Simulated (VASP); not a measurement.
Ca3SbN in VASP 6.6.1, single-point calculation

INCAR

```
GGA = PE
EDIFF = 1E-7
ISIF = 2
NBANDS = 28
LREAL = .FALSE.
ISMEAR = 0
LASPH = .TRUE.
IVDW = 10
LCHARG = .FALSE.
IBRION = -1
NELM = 120
ENCUT = 520
SIGMA = 0.5
LWAVE = .FALSE.
NSW = 0
PREC = Accurate
```

KPOINTS

```
KPOINTS created by Atomic Simulation Environment
0
Gamma
4 4 4
0 0 0
```

POSCAR

```
Ca Sb N
 1.0000000000000000
     5.6000753780999997    0.0000000000000000    0.0000000000000000
     0.0000000000000000    5.6000753780999997    0.0000000000000000
     0.0000000000000000    0.0000000000000000    5.6000753780999997
 Ca  Sb  N
   3   1   1
Cartesian
  0.0000000000000000  2.8000376890499994  2.8000376890499994
  2.8000376890499994  0.0000000000000000  2.8000376890499994
  2.8000376890499994  2.8000376890499994  0.0000000000000000
  2.8000376890499994  2.8000376890499994  2.8000376890499994
  0.0000000000000000  0.0000000000000000  0.0000000000000000
```

The recommended PBE PAW datasets give the neutral cell 40 valence electrons.

Command

```
mpirun -np 1 vasp_std
```

OSZICAR

```
N       E                     dE             d eps       ncg     rms          rms(c)
DAV:   1     0.345287431718E+03    0.34529E+03   -0.18527E+04   560   0.127E+03
DAV:   2     0.122549240921E+02   -0.33303E+03   -0.32679E+03   620   0.356E+02
DAV:   3    -0.161503129660E+02   -0.28405E+02   -0.27506E+02   900   0.748E+01
DAV:   4    -0.186565752260E+02   -0.25063E+01   -0.24949E+01   968   0.211E+01
DAV:   5    -0.187331625727E+02   -0.76587E-01   -0.76562E-01   880   0.336E+00    0.128E+01
DAV:   6    -0.241613431851E+02   -0.54282E+01   -0.15399E+02   776   0.146E+01    0.190E+01
DAV:   7    -0.152488718449E+02    0.89125E+01   -0.16160E+01   732   0.742E+00    0.412E+00
DAV:   8    -0.153240885631E+02   -0.75217E-01   -0.21392E+00   680   0.435E+00    0.213E+00
DAV:   9    -0.153127678864E+02    0.11321E-01   -0.21712E-01   908   0.174E+00    0.619E-01
DAV:  10    -0.153153342734E+02   -0.25664E-02   -0.20952E-02   836   0.515E-01    0.238E-01
DAV:  11    -0.153162125570E+02   -0.87828E-03   -0.90322E-03   784   0.213E-01    0.194E-01
DAV:  12    -0.153169749627E+02   -0.76241E-03   -0.11471E-02   724   0.182E-01    0.255E-01
DAV:  13    -0.153160445974E+02    0.93037E-03   -0.42871E-03   712   0.110E-01    0.110E-02
DAV:  14    -0.153160614825E+02   -0.16885E-04   -0.10848E-04   828   0.321E-02    0.480E-03
DAV:  15    -0.153160612407E+02    0.24181E-06   -0.52697E-06   728   0.836E-03    0.238E-03
DAV:  16    -0.153160610888E+02    0.15189E-06   -0.88300E-07   692   0.254E-03    0.179E-03
DAV:  17    -0.153160610175E+02    0.71278E-07   -0.26484E-07   536   0.148E-03
   1 F= -.15977141E+02 E0= -.15832998E+02  d E =-.288286E+00
```

Standard output (part)

```
POSCAR found type information on POSCAR CaSbN
 POSCAR found :  3 types and       5 ions
 LDA part: xc-table for (Slater+PW92), standard interpolation
 POSCAR, INCAR and KPOINTS ok, starting setup
 WAVECAR not read
 entering main loop
```

From OUTCAR

```
k-points           NKPTS =     10   k-points in BZ     NKDIM =     10   number of bands    NBANDS=     28

   NELECT =      40.0000    total number of electrons

   dimension x,y,z NGX =    42 NGY =   42 NGZ =   42
   dimension x,y,z NGXF=    84 NGYF=   84 NGZF=   84

  energy-cutoff  :      520.00
  volume of cell :      175.62
      direct lattice vectors                 reciprocal lattice vectors
     5.600075378  0.000000000  0.000000000     0.178569025  0.000000000  0.000000000
     0.000000000  5.600075378  0.000000000     0.000000000  0.178569025  0.000000000
     0.000000000  0.000000000  5.600075378     0.000000000  0.000000000  0.178569025

 k-points in reciprocal lattice and weights: KPOINTS created by Atomic Simulation Env
   0.00000000  0.00000000  0.00000000       0.016
   0.25000000  0.00000000  0.00000000       0.094
   0.50000000  0.00000000  0.00000000       0.047
   0.25000000  0.25000000  0.00000000       0.188
   0.50000000  0.25000000  0.00000000       0.188
   0.50000000  0.50000000  0.00000000       0.047
   0.25000000  0.25000000  0.25000000       0.125
   0.50000000  0.25000000  0.25000000       0.188
   ...

 E-fermi :   2.3119

 k-point     1 :       0.0000    0.0000    0.0000
  band No.  band energies     occupation
      1     -39.7916      2.00000
      2     -39.7768      2.00000
      3     -39.7768      2.00000
      4     -20.8771      2.00000
      5     -20.8771      2.00000
      6     -20.8771      2.00000
      7     -20.8082      2.00000
      8     -20.8082      2.00000
      9     -20.8082      2.00000
     10     -20.7789      2.00000
     11     -20.7789      2.00000
     12     -20.7789      2.00000
     13      -8.9126      2.00000
     14      -7.8223      2.00000
     15       0.2336      2.00000
     16       0.2336      2.00000
     17       0.2336      2.00000
     18       1.3922      1.99071
     19       2.1411      1.37100
     20       2.1411      1.37100
     21       2.1411      1.37100
     22       2.8465      0.13050
     23       2.8465      0.13050
     24       2.8465      0.13050
     25       2.9772      0.05986
     26       2.9772      0.05986
     27       5.0111      0.00000
     28       5.0111      0.00000

 k-point     2 :       0.2500    0.0000    0.0000
  band No.  band energies     occupation
      1     -39.7898      2.00000
      2     -39.7789      2.00000
      3     -39.7768      2.00000
      4     -20.8697      2.00000
      5     -20.8697      2.00000
      6     -20.8636      2.00000
      7     -20.8102      2.00000
      8     -20.8102      2.00000
      9     -20.8086      2.00000
     10     -20.7936      2.00000
     11     -20.7839      2.00000
     12     -20.7839      2.00000
     13      -8.9035      2.00000
     14      -7.6793      2.00000
     15      -0.6028      2.00000
     16       0.1585      2.00000
     17       0.1585      2.00000
     18       1.1644      1.99883
     19       1.8943      1.76246
     20       1.8943      1.76246
     21       2.4921      0.61024
     22       2.9211      0.08489
     23       3.2841      0.00596
     24       3.3277      0.00407
     25       3.3277      0.00407
     26       3.4496      0.00129
     27       5.0130      0.00000
     28       5.0462      0.00000

 ...

  Total       2.08247     2.08247     2.08247     0.00000     0.00000     0.00000
  in kB      18.99796    18.99796    18.99796     0.00000     0.00000     0.00000
  external pressure =       19.00 kB  Pullay stress =        0.00 kB

 POSITION                                       TOTAL-FORCE (eV/Angst)
 -----------------------------------------------------------------------------------
      0.00000      2.80004      2.80004         0.000000      0.000000      0.000000
      2.80004      0.00000      2.80004         0.000000      0.000000      0.000000
      2.80004      2.80004      0.00000         0.000000      0.000000      0.000000
      2.80004      2.80004      2.80004         0.000000      0.000000      0.000000
      0.00000      0.00000      0.00000         0.000000      0.000000      0.000000
 -----------------------------------------------------------------------------------
    total drift:                                0.000000     -0.000000      0.000000

  FREE ENERGIE OF THE ION-ELECTRON SYSTEM (eV)
  ---------------------------------------------------
  free  energy   TOTEN  =       -15.9771411789 eV

  energy  without entropy=      -15.6888555784  energy(sigma->0) =      -15.83299838
```

It converged. Results: gap between bands v and c on the k mesh 0.00 eV; least direct gap on the k mesh 0.00 eV; pressure 1.9 GPa. Band v is the last that the valence electrons fill when counted band by band, and c is the next.

On sound settings PBE gives a gap of 0.00 eV on its mesh and a pressure of 2.5 GPa for the intended cell.

The run took about 55 s on one core of a shared host (Intel Xeon Platinum 8488C) and held 0.27 GiB at most.
